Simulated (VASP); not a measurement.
# MnO2 (Pyrolusite): structure and properties in VASP, part 2 of 16

Wanted: the relaxed cell of MnO2 (Pyrolusite) and its properties. The start is a cell from a database of measured crystal structures.

VASP 6.6.1, plane waves and PAW; the level of theory is named at each step.

So far: Set-up; Magnetic order: ferromagnetic.

**2. Magnetic order: ferromagnetic (continued)**

Level of this step: r2SCAN with rVV10, spin-polarised from a ferromagnetic start; plane waves and PAW (Mn_pv, O) (VASP).

From OUTCAR (step 2):

```text
ion  position               nearest neighbor table
   1  0.000  0.000  0.000-   4 1.88   6 1.88   4 1.88   6 1.88   5 1.90   3 1.90
   2  0.500  0.500  0.500-   3 1.88   5 1.88   3 1.88   5 1.88   4 1.90   6 1.90
   3  0.305  0.305  0.000-   2 1.88   2 1.88   1 1.90
   4  0.195  0.805  0.500-   1 1.88   1 1.88   2 1.90
   5  0.695  0.695  0.000-   2 1.88   2 1.88   1 1.90
   6  0.805  0.195  0.500-   1 1.88   1 1.88   2 1.90

  LATTYP: Found a simple tetragonal cell.
 ALAT       =     4.3983000000
 C/A-ratio  =     0.6532069209

 Subroutine GETGRP returns: Found 16 space group operations
 (whereof  8 operations were pure point group operations)

The static configuration has the point symmetry D_2h.
 The point group associated with its full space group is D_4h.

 Found     30 irreducible k-points:

   k-points           NKPTS =     30   k-points in BZ     NKDIM =     30   number of bands    NBANDS=     39

   dimension x,y,z NGX =    36 NGY =   36 NGZ =   24
   dimension x,y,z NGXF=    72 NGYF=   72 NGZF=   48

   ENCUT  =  520.0 eV  38.22 Ry    6.18 a.u.   8.18  8.18  5.34*2*pi/ulx,y,z

   NELECT =      50.0000    total number of electrons

 k-points in reciprocal lattice and weights: Automatic mesh
   0.00000000  0.00000000  0.00000000       0.005
   0.20000000  0.00000000  0.00000000       0.020
   0.40000000  0.00000000  0.00000000       0.020
   0.20000000  0.20000000  0.00000000       0.020
   0.40000000  0.20000000  0.00000000       0.040
   0.40000000  0.40000000  0.00000000       0.020
   0.00000000  0.00000000  0.12500000       0.010
   0.20000000  0.00000000  0.12500000       0.040
   0.40000000  0.00000000  0.12500000       0.040
[...]
0.40000000  0.20000000  0.50000000       0.040
   0.40000000  0.40000000  0.50000000       0.020

 average (electrostatic) potential at core
       1 -76.2770       2 -76.2770       3 -73.6342       4 -73.6342       5 -73.6342
       6 -73.6342

 E-fermi :   4.8804

 spin component 1
 k-point     1 :       0.0000    0.0000    0.0000
  band No.  band energies     occupation
    ...
     24       3.4084      1.00000
     25       3.8366      1.00000
     26       3.8366      1.00000
     27       4.3026      1.00000
     28       4.3233      1.00000
     29       4.9437      0.03652
     30       8.0169      0.00000
     31       8.0169      0.00000
     32       8.6934      0.00000
     33      13.3328      0.00000
    ...

 k-point     2 :       0.2000    0.0000    0.0000
  band No.  band energies     occupation
    ...
     24       3.4156      1.00000
     25       3.5144      1.00000
     26       3.6009      1.00000
     27       4.1743      1.00000
     28       4.2104      1.00000
     29       5.7327      0.00000
     30       7.9281      0.00000
     31       7.9585      0.00000
     32       8.5161      0.00000
     33      13.8916      0.00000
    ...

 k-point     3 :       0.4000    0.0000    0.0000
  band No.  band energies     occupation
    ...
     24       3.1864      1.00000
     25       3.3298      1.00000
     26       3.4913      1.00000
     27       3.9307      1.00000
     28       4.0022      1.00000
     29       6.9241      0.00000
     30       7.8081      0.00000
     31       7.8401      0.00000
     32       7.9225      0.00000
     33      15.1445      0.00000
    ...

 k-point     4 :       0.2000    0.2000    0.0000
  band No.  band energies     occupation
    ...
     24       2.9454      1.00000
     25       3.5470      1.00000
     26       3.7328      1.00000
     27       4.1084      1.00000
     28       4.4227      1.00000
     29       5.9093      0.00000
     30       7.8241      0.00000
     31       8.0037      0.00000
     32       8.2991      0.00000
     33      14.4019      0.00000
    ...

 k-point     5 :       0.4000    0.2000    0.0000
  band No.  band energies     occupation
    ...
     24       2.8711      1.00000
     25       3.1979      1.00000
     26       3.3461      1.00000
     27       4.2331      1.00000
     28       4.3950      1.00000
     29       6.7060      0.00000
     30       7.6458      0.00000
     31       7.8170      0.00000
     32       7.9290      0.00000
     33      15.5443      0.00000
    ...

 k-point     6 :       0.4000    0.4000    0.0000
  band No.  band energies     occupation
    ...
     24       2.8646      1.00000
     25       2.8883      1.00000
     26       3.0187      1.00000
     27       4.5707      1.00000
     28       4.6213      1.00000
     29       6.5519      0.00000
     30       7.0070      0.00000
     31       7.9181      0.00000
     32       7.9829      0.00000
     33      16.4427      0.00000
    ...

  Total       -0.5317706     -0.5317706     -0.7224210      0.0000000      0.0000000      0.0000000
  in kB      -15.3295554    -15.3295554    -20.8255096      0.0000000      0.0000000      0.0000000
  external PRESSURE =     -17.1615401 kB  Pullay stress =       0.0000000 kB

  energy-cutoff  :      520.00
  volume of cell :       55.58
      direct lattice vectors                 reciprocal lattice vectors
     4.398300000  0.000000000  0.000000000     0.227360571  0.000000000  0.000000000
     0.000000000  4.398300000  0.000000000     0.000000000  0.227360571  0.000000000
     0.000000000  0.000000000  2.873000000     0.000000000  0.000000000  0.348068221

 POSITION                                       TOTAL-FORCE (eV/Angst)
 -----------------------------------------------------------------------------------
      0.00000      0.00000      0.00000        -0.000000     -0.000000      0.000000
      2.19915      2.19915      1.43650        -0.000000     -0.000000      0.000000
      1.34214      1.34214      0.00000        -0.011853     -0.011853     -0.000000
      0.85701      3.54129      1.43650         0.011853     -0.011853      0.000000
      3.05616      3.05616      0.00000         0.011853      0.011853      0.000000
      3.54129      0.85701      1.43650        -0.011853      0.011853      0.000000
 -----------------------------------------------------------------------------------
    total drift:                                0.000000      0.000000      0.000000

  FREE ENERGIE OF THE ION-ELECTRON SYSTEM (eV)
  ---------------------------------------------------
  free  energy   TOTEN  =       -64.1155791489 eV

  energy  without entropy=      -64.1155508581  energy(sigma->0) =      -64.11556500

 total charge
# of ion       s       p       d       tot
------------------------------------------
    1        0.382   6.467   4.824  11.673
    2        0.382   6.467   4.824  11.673
    3        1.573   3.496   0.000   5.068
    4        1.573   3.496   0.000   5.068
    5        1.573   3.496   0.000   5.068
    6        1.573   3.496   0.000   5.068
--------------------------------------------------
tot          7.054  26.917   9.649  43.620

 magnetization (x)
# of ion       s       p       d       tot
------------------------------------------
    1        0.016   0.028   2.765   2.809
    2        0.016   0.028   2.765   2.809
    3        0.001   0.053   0.000   0.054
    4        0.001   0.053   0.000   0.054
    5        0.001   0.053   0.000   0.054
    6        0.001   0.053   0.000   0.054
--------------------------------------------------
tot          0.035   0.269   5.530   5.834

[... 6 further parts left out ...]
```

The gap is read on the k-mesh alone, so it is an upper bound where the band edges lie off the mesh. Direct gaps are counted within one spin. The valence top and the conduction bottom belong to opposite spins. The PAW data sets were made with PBE, which is usual practice but a small mismatch for other functionals.

A gap read on the k-mesh alone can miss the band edges.

Numbers from this step:

```yaml
scf_cycles: 18
electrons: 50
bands: 39
irreducible_k_points: 30
symmetry_operations: 16
free_energy_toten: -64.1156 eV
fermi_energy: 4.880 eV
pressure: -1.716 GPa
moment_of_the_cell_from_the_last_line_of_the_log: 6.000 μB
metallic: no
valence_top_at_k: 0, 0, 0
conduction_bottom_at_k: 0, 0, 0
least_direct_gap_on_the_k_mesh_within_one_spin: 0.6204 eV
gap_on_the_k_mesh: 0.1267 eV
```

Spin moment in the PAW sphere by atom:

```
atom  spin moment in the PAW sphere (μB)
 Mn1                                2.81
 Mn2                                2.81
  O3                                0.05
  O4                                0.05
  O5                                0.05
  O6                                0.05
```

The run ends ferromagnetic with a largest moment of 2.81 μB, and the mesh shows a gap of 0.13 eV.

Wall times in the study that this comes from, which may hold more runs than are used here (VASP, r2SCAN+rVV10, spin-polarised, MnO2, cutoff 520 eV), all on 8 MPI ranks of Intel Xeon Platinum 8488C (Sapphire Rapids), shared host:

| run | atoms | k-mesh | runs | wall time |
| --- | --- | --- | --- | --- |
| SCF | 6 | 5×5×8 | 10 | 43 to 88 s each |
| SCF | 12 | 5×5×4 | 1 | 3.4 min |
| SCF | 12 | 5×5×5 | 1 | 4.1 min |
| SCF | 12 | 5×5×8 | 1 | 8 min |
| cell relaxation | 6 | 5×5×8 | 2 | 75 s to 5 min each |
| SCF and bands | 6 | 5×5×8 | 1 | 2.6 min |
| SCF and DOS | 6 | 8×8×11 | 1 | 2.6 min |
| finite displacements | 6 | 5×5×8 | 1 | 13 min |

(Part 2 of 16 ends here.)

[Lines on the potential files, build, host, timing and source positions are cut from VASP's logs without a mark.]

[Logs are printed without paths, hosts, clocks, repeated set-up lines and the standing remarks that a program may print on its own settings, such as how far it seeks lower states.]

[Hosts, paths, dates, database ids (printed as entryN), source tags and the programs' standing remarks are cut or masked in the printed files.]

[A measured line is paired with the nearest computed mode of its activity, which favours agreement.]

[In band tables of VASP the shares of atoms and orbitals are scaled to a sum of 1 inside the atoms' spheres.]
